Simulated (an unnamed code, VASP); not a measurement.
# BN: VASP beside the unnamed code

Wanted: the spread between two codes on one cell, functional and k mesh. The structure shown is the end of the unnamed-code relaxation below.

Method: plane waves, with VASP 6.6.1 beside it; PBE, in the unnamed code.

## Step 1: Set-up

The structure is tetragonal, space group I-4m2 (No. 119). The conventional cell has a = 2.558 Å, b = 2.558 Å, c = 3.660 Å, α = 90.00°, β = 90.00°, γ = 90.00°. B has 4 N at 1.57 Å nearest. N has 4 B at 1.57 Å nearest. Farther neighbours and most contacts between anions are not listed.

## Step 2: unnamed code: relaxation, PBE

The unnamed code runs on its PAW soft_1 files.

This run makes the geometry at which the two programs are then compared.

Input file input.yaml:

```yaml
crystal:
  lattice:
    - [0.0, 1.8120428284, 1.8301632567]
    - [1.8120428284, 0.0, 1.8301632567]
    - [1.8120428284, 1.8120428284, 0.0]
  atoms:
    - { symbol: B, position: [0.0, 0.0, 0.0] }
    - { symbol: "N", position: [0.25, 0.25, 0.25] }
  conventional_axes: [[-1, 1, 1], [1, -1, 1], [1, 1, -1]]
kpoints:
  mp_grid: { grid: [12, 12, 12] }
hamiltonian:
  xc: pbe
  pseudopotentials: { kind: paw, paw: { folder: soft_1 } }
scf:
  occupations: { method: fixed }
output:
  forces: true
  stress: true
  eigenvalues: true
relax:
  adjacent_minimum: "off"
  f_tol: 0.001
  max_steps: 60
  cell: { stress_tol: 0.01, fix: [c, angles] }
```

Run with:

```bash
$ dft run input.yaml --threads 4 --pin off --max-ram 10240MiB --backend cpu --events-out ev --progress --plain --runs-dir out
```

Numbers of over 12 decimals in the logs are rounded to 6 here.

Output:

```text
Engine: dft, x86_64-unknown-linux-gnu
Pseudopotentials: kind: paw
Pseudopotential: B, paw, valence charge 3, recommended cutoff 420 eV (normal), soft_1/B.paw
Pseudopotential: N, paw, valence charge 5, recommended cutoff 420 eV (normal), soft_1/N.paw
Functional definition: PBE
  parameter kappa = 0.804
  parameter beta = 0.066725
  exchange = pbe_x(kappa = kappa, mu = beta*pi^2/3)
  correlation = pbe_c(beta = beta)
Crystal: 2 atoms, lattice volume = 12.019 Å³
Basis set: ecut = 420 eV, 259 PW (Γ), exchange–correlation on 36×36×36 points (8 copies of the dense FFT grid, shifted against one another)
Bands: 8, of which v1, the nominal top of the filled ones, is band 4 counted from 1 (3 counted from 0)
Symmetry: 8 space group operations
Space group: I-4m2 (ITA 119), of the structure as read, at distance tolerance 2.3e-5 Å
k-points: 163 of 1728 (time reversal used)
Non-local potential: B, projectors of the file, l = 0: 2, l = 1: 2, l = 2: 1
Non-local potential: N, projectors of the file, l = 0: 2, l = 1: 2, l = 2: 1
PAW form: soft (Blöchl's): semilocal exchange-correlation on the pseudo side does not see the compensation charge
PAW one-centre angular grid: B, 110 points (default); XC on 64 Gauss nodes
PAW one-centre angular grid: N, 110 points (default); XC on 64 Gauss nodes
Initial density: superposition of atomic densities (chi_scale 0.1, normalization cell, long waves kept (reshape's long-wave potential 0.00 eV rms))
Initial wavefunctions: pseudopotential atomic-orbital guess
Functional: x = pbe(κ = 0.804, μ = 0.219515), c = pbe(β = 0.066725)
SCF iter   1: F=—  HF=-542.903756 eV  |F-HF|=—  |Δ(HF+E_count)|=         —  Δρ=1.42e-1  dr2=1.97e0  ethr=3.10e-3  ⟨swp⟩=3.9  Hψ=7372  notcnv=0  defer=285
preconditioner: auto → none  [insulator: Δε(μ)=5.603 eV  Ē_g=20.067 eV  n_scr=0 (ndim 8)  ℏωp=30.3 eV  f_vac=0.000  ε∞_Penn≈3.3]
SCF iter   2: F=—  HF=-542.331991 eV  |F-HF|=—  |Δ(HF+E_count)|=   5.72e-1  Δρ=6.37e-2  dr2=2.67e-1  ethr=3.10e-3  ⟨swp⟩=2.0  Hψ=3834  notcnv=0  defer=44
SCF iter   3: F=—  HF=-542.280368 eV  |F-HF|=—  |Δ(HF+E_count)|=   5.16e-2  Δρ=2.31e-2  dr2=3.85e-2  ethr=3.10e-3  ⟨swp⟩=3.0  Hψ=2145  notcnv=0  defer=278
SCF iter   4: F=—  HF=-542.277135 eV  |F-HF|=—  |Δ(HF+E_count)|=   3.23e-3  Δρ=2.92e-3  dr2=3.68e-4  ethr=4.81e-4  ⟨swp⟩=3.0  Hψ=2290  notcnv=0  defer=318
SCF iter   5: F=—  HF=-542.277273 eV  |F-HF|=—  |Δ(HF+E_count)|=   1.38e-4  Δρ=2.86e-4  dr2=4.78e-6  ethr=4.60e-6  ⟨swp⟩=3.0  Hψ=2189  notcnv=0  defer=323
SCF iter   6: F=—  HF=-542.277274 eV  |F-HF|=—  |Δ(HF+E_count)|=   1.15e-6  Δρ=1.94e-5  dr2=1.14e-8  ethr=1.25e-9  ⟨swp⟩=4.8  Hψ=8013  notcnv=0
SCF iter   7: F=-542.277274 eV  HF=-542.277274 eV  |F-HF|=2.22e-10  |Δ(HF+E_count)|=   2.33e-8  Δρ=2.01e-6  dr2=4.21e-10  ethr=1.42e-10  ⟨swp⟩=1.2  Hψ=3942  notcnv=0
SCF 1 converged in 7 iterations: F = -542.277274 eV  dr2 = 4.21e-10
  greatest PAW one-centre occupation: 0.787 electrons in one spin orbital (limit 2), on the N atom at site 1 (counted from 0), in its partial waves of l = 0
relax step   1: F+E_penalty+E_count = -542.27727425 eV  Δ(F+E_penalty+E_count) = +0.000e0 eV  max|allowed force component| = 2.637e-16 eV/Å  Δτ_max = 0.0000 Å  P = -3.627 GPa  Ω = 12.019 Å³  fix = [c, alpha, beta, gamma]  reactions: c -7.695 GPa  (7 SCF iters, dr2 threshold 1.00e-7 eV, accepted)
[...]
relax step   2: F+E_penalty+E_count = -542.27755408 eV  Δ(F+E_penalty+E_count) = -2.798e-4 eV  max|allowed force component| = 1.076e-16 eV/Å  Δτ_max = 0.0000 Å  P = -2.814 GPa  Ω = 11.992 Å³  energy of the carried Pulay correction = +1.022e-4 eV  fix = [c, alpha, beta, gamma]  reactions: c -7.357 GPa  (4 SCF iters, dr2 threshold 2.00e-7 eV, accepted)
[...]
relax step   3: F+E_penalty+E_count = -542.27762979 eV  Δ(F+E_penalty+E_count) = -7.571e-5 eV  max|allowed force component| = 2.880e-16 eV/Å  Δτ_max = 0.0000 Å  P = -2.396 GPa  Ω = 11.978 Å³  energy of the carried Pulay correction = +1.547e-4 eV  fix = [c, alpha, beta, gamma]  reactions: c -7.186 GPa  (3 SCF iters, dr2 threshold 2.00e-7 eV, accepted)
[...]
relax step   4: F+E_penalty+E_count = -542.27747649 eV  Δ(F+E_penalty+E_count) = +1.533e-4 eV  max|allowed force component| = 2.741e-16 eV/Å  Δτ_max = 0.0000 Å  P = -2.420 GPa  Ω = 11.978 Å³  fix = [c, alpha, beta, gamma]  reactions: c -7.202 GPa  stress off target by 2.99e-2 GPa on what of the cell is left free  SCF on the basis re-selected at this cell (its energy is not comparable with the rows above)  (5 SCF iters)
[...]
relax step   5: F+E_penalty+E_count = -542.27747945 eV  Δ(F+E_penalty+E_count) = -2.960e-6 eV  max|allowed force component| = 1.596e-16 eV/Å  Δτ_max = 0.0000 Å  P = -2.398 GPa  Ω = 11.978 Å³  energy of the carried Pulay correction = +2.890e-6 eV  fix = [c, alpha, beta, gamma]  reactions: c -7.192 GPa  (3 SCF iters, dr2 threshold 2.23e-9 eV, accepted)
[...]
relax step   6: F+E_penalty+E_count = -542.27746898 eV  Δ(F+E_penalty+E_count) = +1.047e-5 eV  max|allowed force component| = 1.665e-16 eV/Å  Δτ_max = 0.0000 Å  P = -2.398 GPa  Ω = 11.978 Å³  fix = [c, alpha, beta, gamma]  reactions: c -7.193 GPa  stress off target by 8.47e-4 GPa on what of the cell is left free  SCF on the basis re-selected at this cell (its energy is not comparable with the rows above)  (4 SCF iters)
basis re-selected at this cell: Δ(F+E_penalty+E_count) = +1.047e-5 eV, ΔP = -0.001 GPa vs the last step (what re-selecting the basis moved, of the pressure what is left beyond the Pulay correction that the steps carried, after the strain that the cell walked since its last selection, with what the two solves' SCF thresholds leave and, on support functions, any second-order correction that the steps lacked; it is no m [...]
SCF converged after 4 iterations
Free energy (F): -542.277469 eV
Harris-Foulkes:  -542.277469 eV  (|F-HF|=1.14e-13)
Internal energy: -542.277469 eV  (E = F + TS)
E sigma→0 (E₀):  -542.277469 eV
Fermi energy:    10.983989 eV
--- Per-component energies (eV) ---
  E_band       = 25.130889
  E_kinetic    = 182.809432
  E_local      = -160.280342  (includes V_loc(G=0)·N_el)
  E_nonlocal   = 42.121607
  E_hartree    = 49.389632
  E_xc         = -93.018615
  E_vxc        = -115.015177  (∫ρ·V_xc dr)
  E_paw        = -206.584417  (= ΣΔE_a)
  E_vpaw       = -23.284857  (= ΣTr[D̂ρ^β])
  E_aug_tail   = 0.000962  (compensation charges beyond the density's cutoff)
  E_ewald      = -356.715729
  E_smearing   = -0.000000  (= −TS)
  E_closure    = 0.000000  (closes the sum)
  Σ components = -542.277469   (vs F -542.277469, Δ=0.00e0)
--- Forces (eV/Å), atoms counted from 1 ---
  atom   1  B      0.00000000     0.00000000     0.00000000
  atom   2  N     -0.00000000    -0.00000000    -0.00000000
  max |Σ_I F_I| component: 2.22e-16 eV/Å
--- Stress (GPa, compression-positive) ---
       -0.000847       0.000000      -0.000000
        0.000000      -0.000847      -0.000000
       -0.000000      -0.000000      -7.192516
  P = ⅓ Tr σ = -2.3981 GPa (-23.981 kbar)
--- Band table (eV; the first three rows and the last of 163) ---
  k-point 0: bands = ["-9.1287", "10.8677", "10.9840", "10.9840", "19.6770", "19.6770", "19.7595", "21.0387"]
  k-point 1: bands = ["-8.9615", "10.0382", "10.7279", "10.8107", "19.8617", "19.9484", "20.0248", "21.6207"]
  k-point 2: bands = ["-8.4660", "7.9628", "10.2811", "10.3884", "20.1433", "20.5857", "20.6333", "22.9737"]
  k-point 162: bands = ["-3.7151", "2.0095", "6.2137", "6.2137", "15.5298", "20.2836", "28.6327", "28.6327"]
--- Relaxed structure (4 steps of the walk, 4 accepted, 2 SCFs on fresh bases) ---
  F+E_penalty+E_count = -542.27746898 eV   max|allowed force component| = 1.665e-16 eV/Å   (the final SCF, on the basis selected at the relaxed cell)
  cell:  # Å, volume = 11.9776 Å³
    - [0, 1.808945, 1.8301632567]
    - [1.808945, 0, 1.8301632567]
    - [1.808945, 1.808945, 0]
  atoms:
    - { symbol: B, position: [0, 0, 0] }
    - { symbol: N, position: [0.250000, 0.250000, 0.25] }
```

It took 12 s on 4 threads of Intel Xeon at 2.50GHz (Skylake/Cascade Lake), shared host; peak memory 0.33 GiB.

The column dr2 measures how far the density is from self-consistency, as an energy; F and HF (Harris–Foulkes) agree once it is small.

## Step 3: VASP: single point, PBE, pair 1

The same cell, functional and mesh now go to VASP, with its own data sets.

Lines of VASP's logs that name or quote its potential files are left out.

Input file INCAR:

```
SYSTEM = BN
PREC = Accurate
ENCUT = 600
EDIFF = 1E-06
NELM = 120
ISMEAR = 0
SIGMA = 0.01
LREAL = .FALSE.
ALGO = Normal
GGA = PE
NBANDS = 10
LORBIT = 11
LWAVE = .FALSE.
LCHARG = .FALSE.
ISIF = 2
LASPH = .TRUE.
GGA_COMPAT = .FALSE.
EFERMI = MIDGAP
```

Input file POSCAR:

```
BN
1.0
    0.0000000000      1.8089445814      1.8301632567
    1.8089445814      0.0000000000      1.8301632567
    1.8089445814      1.8089445814      0.0000000000
B N
1 1
Direct
    0.0000000000      0.0000000000      0.0000000000
    0.2500000000      0.2500000000      0.2500000000
```

Input file KPOINTS:

```
Automatic mesh
0
Gamma
12 12 12
0 0 0
```

Potentials, in the order of the species: B and N (PBE family, release 64).

Run with:

```bash
$ mpirun -np 1 vasp_std
```

Output:

```text
[banner, memory and clock lines left out]
running    1 mpi-ranks, on    1 nodes
 distrk:  each k-point on    1 cores,    1 groups
 distr:  one band on    1 cores,    1 groups

 POSCAR found type information on POSCAR B N
 POSCAR found :  2 types and       2 ions
 LDA part: xc-table for (Slater+PW92), standard interpolation
 POSCAR, INCAR and KPOINTS ok, starting setup
 FFT: planning ... GRIDC
 FFT: planning ... GRID_SOFT
 FFT: planning ... GRID
 WAVECAR not read
 entering main loop
       N       E                     dE             d eps       ncg     rms          rms(c)
DAV:   1     0.139759405177E+02    0.13976E+02   -0.55105E+03  3340   0.893E+02
DAV:   2    -0.178323713504E+02   -0.31808E+02   -0.30964E+02  3990   0.195E+02
DAV:   3    -0.183955266233E+02   -0.56316E+00   -0.56199E+00  3840   0.225E+01
DAV:   4    -0.183964269899E+02   -0.90037E-03   -0.90034E-03  3610   0.932E-01
DAV:   5    -0.183964278678E+02   -0.87786E-06   -0.87788E-06  3746   0.306E-02    0.660E+00
DAV:   6    -0.175339453080E+02    0.86248E+00   -0.30686E+00  4174   0.114E+01    0.320E+00
DAV:   7    -0.174658665211E+02    0.68079E-01   -0.89771E-02  3592   0.271E+00    0.188E+00
DAV:   8    -0.174519291662E+02    0.13937E-01   -0.36974E-02  3722   0.151E+00    0.188E-01
DAV:   9    -0.174521350984E+02   -0.20593E-03   -0.82223E-04  3496   0.269E-01    0.769E-02
DAV:  10    -0.174522147010E+02   -0.79603E-04   -0.11585E-04  3580   0.104E-01    0.149E-02
DAV:  11    -0.174522198267E+02   -0.51257E-05   -0.89366E-06  3806   0.263E-02    0.936E-03
DAV:  12    -0.174522198534E+02   -0.26660E-07   -0.16141E-06  2100   0.989E-03
   1 F= -.17452220E+02 E0= -.17452220E+02  d E =0.000000E+00
```

OUTCAR, selected parts (step 3):

```text
ion  position               nearest neighbor table
   1  0.000  0.000  0.000-   2 1.57   2 1.57   2 1.57   2 1.57
   2  0.250  0.250  0.250-   1 1.57   1 1.57   1 1.57   1 1.57

  LATTYP: Found a body centered tetragonal cell.
 ALAT       =     2.5582339606
 C/A-ratio  =     1.4308020962

 Subroutine GETGRP returns: Found  8 space group operations
 (whereof  8 operations were pure point group operations)

The static configuration has the point symmetry D_2d.

 Found    163 irreducible k-points:

   k-points           NKPTS =    163   k-points in BZ     NKDIM =    163   number of bands    NBANDS=     10

   dimension x,y,z NGX =    24 NGY =   24 NGZ =   20
   dimension x,y,z NGXF=    48 NGYF=   48 NGZF=   40

   ENCUT  =  600.0 eV  44.10 Ry    6.64 a.u.   5.14  5.14  5.11*2*pi/ulx,y,z

   NELECT =       8.0000    total number of electrons

 k-points in reciprocal lattice and weights: Automatic mesh
   0.00000000  0.00000000  0.00000000       0.001
   0.08333333  0.00000000  0.00000000       0.005
   0.16666667  0.00000000  0.00000000       0.005
   0.25000000 -0.00000000  0.00000000       0.005
   0.33333333  0.00000000  0.00000000       0.005
   0.41666667 -0.00000000  0.00000000       0.005
   0.50000000 -0.00000000  0.00000000       0.002
   0.08333333  0.08333333  0.00000000       0.001
   0.16666667  0.08333333  0.00000000       0.005
[...]
-0.33333333  0.16666667  0.50000000       0.002
  -0.25000000  0.25000000  0.50000000       0.001

 average (electrostatic) potential at core
       1 -24.6678       2 -60.5542

 E-fermi :   9.4396

 k-point     1 :       0.0000    0.0000    0.0000
  band No.  band energies     occupation
      1     -12.8411      2.00000
      2       7.1531      2.00000
      3       7.2694      2.00000
      4       7.2694      2.00000
      5      15.9571      0.00000
      6      15.9571      0.00000
      7      16.0398      0.00000
      8      17.3518      0.00000
      9      31.7206      0.00000
    ...

 k-point     2 :       0.0833    0.0000    0.0000
  band No.  band energies     occupation
      1     -12.6740      2.00000
      2       6.3235      2.00000
      3       7.0132      2.00000
      4       7.0960      2.00000
      5      16.1460      0.00000
      6      16.2289      0.00000
      7      16.3062      0.00000
      8      17.9279      0.00000
      9      31.5428      0.00000
    ...

 k-point     3 :       0.1667    0.0000    0.0000
  band No.  band energies     occupation
      1     -12.1791      2.00000
      2       4.2475      2.00000
      3       6.5665      2.00000
      4       6.6737      2.00000
      5      16.4342      0.00000
      6      16.8667      0.00000
      7      16.9149      0.00000
      8      19.2719      0.00000
      9      30.8557      0.00000
    ...

  Total        0.0101632      0.0101632     -0.5279157      0.0000000      0.0000000      0.0000000
  in kB        1.3594740      1.3594740    -70.6162748      0.0000000      0.0000000      0.0000000
  external PRESSURE =     -22.6324423 kB  Pullay stress =       0.0000000 kB

  energy-cutoff  :      600.00
  volume of cell :       11.98
      direct lattice vectors                 reciprocal lattice vectors
     0.000000000  1.808944581  1.830163257    -0.276404266  0.276404266  0.273199671
     1.808944581  0.000000000  1.830163257     0.276404266 -0.276404266  0.273199671
     1.808944581  1.808944581  0.000000000     0.276404266  0.276404266 -0.273199671

 POSITION                                       TOTAL-FORCE (eV/Angst)
 -----------------------------------------------------------------------------------
      0.00000      0.00000      0.00000        -0.000000     -0.000000     -0.000000
      0.90447      0.90447      0.91508         0.000000      0.000000      0.000000
 -----------------------------------------------------------------------------------
    total drift:                               -0.000001     -0.000001      0.000003

  FREE ENERGIE OF THE ION-ELECTRON SYSTEM (eV)
  ---------------------------------------------------
  free  energy   TOTEN  =       -17.4522198534 eV

  energy  without entropy=      -17.4522198534  energy(sigma->0) =      -17.45221985

 total charge
# of ion       s       p       d       tot
------------------------------------------
    1        0.673   1.341   0.000   2.014
    2        1.209   2.741   0.000   3.950
--------------------------------------------------
tot          1.882   4.082   0.000   5.964

[... 3 further parts left out ...]
```

The run ends at a pressure of -2.26 GPa.

## Step 4: Side by side

Known differences besides the potentials themselves: fixed occupations in the unnamed code, narrow Gaussian smearing in VASP; the cutoff is 420 eV in the unnamed code and 600 eV in VASP; the unnamed code's pressure holds a Pulay correction, VASP's none. Total energies have different zeros and are not compared.

Both answers:

| quantity | unnamed code | VASP | difference |
| --- | --- | --- | --- |
| pressure (GPa) | -2.40 | -2.26 | -0.13 |
| gap on the k mesh (eV) | 4.347 | 4.340 | +0.007 |

A gap on the mesh is an upper bound, since the band edges may lie between its points.

## Step 5: unnamed code: relaxation, PBE

This run makes the geometry at which the two programs are then compared. The cell compared in this pair holds 11.82 Å³, against 11.98 Å³ for the pair before.

The structure compared here is the end of the unnamed-code relaxation.

Edit input.yaml of step 2 so:

```diff
@@ -2,4 +2,4 @@
   lattice:
-    - [0.0, 1.8120428284, 1.8301632567]
-    - [1.8120428284, 0.0, 1.8301632567]
+    - [0.0, 1.8120428284, 1.7939224001]
+    - [1.8120428284, 0.0, 1.7939224001]
     - [1.8120428284, 1.8120428284, 0.0]
```

Run with:

```bash
$ dft run input.yaml --threads 4 --pin off --max-ram 10240MiB --backend cpu --events-out ev --progress --plain --runs-dir out
```

Output:

```text
[...]
Crystal: 2 atoms, lattice volume = 11.781 Å³
Basis set: ecut = 420 eV, 257 PW (Γ), exchange–correlation on 36×36×36 points (8 copies of the dense FFT grid, shifted against one another)
Bands: 8, of which v1, the nominal top of the filled ones, is band 4 counted from 1 (3 counted from 0)
Symmetry: 8 space group operations
[...]
k-points: 163 of 1728 (time reversal used)
[...]
P = ⅓ Tr σ = 2.3931 GPa (23.931 kbar)
--- Band table (eV; the first three rows and the last of 163) ---
[...]
--- Relaxed structure (4 steps of the walk, 4 accepted, 2 SCFs on fresh bases) ---
[...]
cell:  # Å, volume = 11.8238 Å³
    - [0, 1.815356, 1.7939224001]
    - [1.815356, 0, 1.7939224001]
    - [1.815356, 1.815356, 0]
  atoms:
    - { symbol: B, position: [0, 0, 0] }
    - { symbol: N, position: [0.25, 0.25, 0.25] }
[key lines of the parts left out:]
SCF converged after 4 iterations
Free energy (F): -542.277480 eV
Fermi energy:    11.228533 eV
```

The job ended after 12 s (4 threads of Intel Xeon at 2.50GHz (Skylake/Cascade Lake), shared host; peak memory 0.32 GiB).

## Step 6: VASP: single point, PBE, pair 2

The same cell, functional and mesh now go to VASP, with its own data sets.

INCAR is that of step 3.

Input file POSCAR:

```
BN
1.0
    0.0000000000      1.8153560232      1.7939224001
    1.8153560232      0.0000000000      1.7939224001
    1.8153560232      1.8153560232      0.0000000000
B N
1 1
Direct
    0.0000000000      0.0000000000      0.0000000000
    0.2500000000      0.2500000000      0.2500000000
```

KPOINTS is that of step 3.

Run with:

```bash
$ mpirun -np 1 vasp_std
```

Output:

```text
[... set-up lines as in an earlier step ...]
 entering main loop
       N       E                     dE             d eps       ncg     rms          rms(c)
DAV:   1     0.150885920347E+02    0.15089E+02   -0.54760E+03  3308   0.891E+02
DAV:   2    -0.177776039598E+02   -0.32866E+02   -0.31781E+02  3902   0.198E+02
DAV:   3    -0.184146501887E+02   -0.63705E+00   -0.63591E+00  3854   0.241E+01
DAV:   4    -0.184155987260E+02   -0.94854E-03   -0.94850E-03  3594   0.998E-01
[...]
DAV:  10    -0.174516099213E+02   -0.78158E-04   -0.11414E-04  3574   0.103E-01    0.151E-02
DAV:  11    -0.174516149245E+02   -0.50032E-05   -0.86402E-06  3816   0.259E-02    0.935E-03
DAV:  12    -0.174516149548E+02   -0.30358E-07   -0.15592E-06  2140   0.976E-03
   1 F= -.17451615E+02 E0= -.17451615E+02  d E =0.000000E+00
```

[end of part 1 of 2]

[Lines on the potential files, build, host, timing and source positions are cut from VASP's logs without a mark.]

[Logs are printed without paths, hosts, clocks, repeated set-up lines and the standing remarks that a program may print on its own settings, such as how far it seeks lower states.]

[Hosts, paths, dates, database ids (printed as entryN), source tags and the programs' standing remarks are cut or masked in the printed files.]

[VASP runs that did not converge can be left out without a line of their own.]
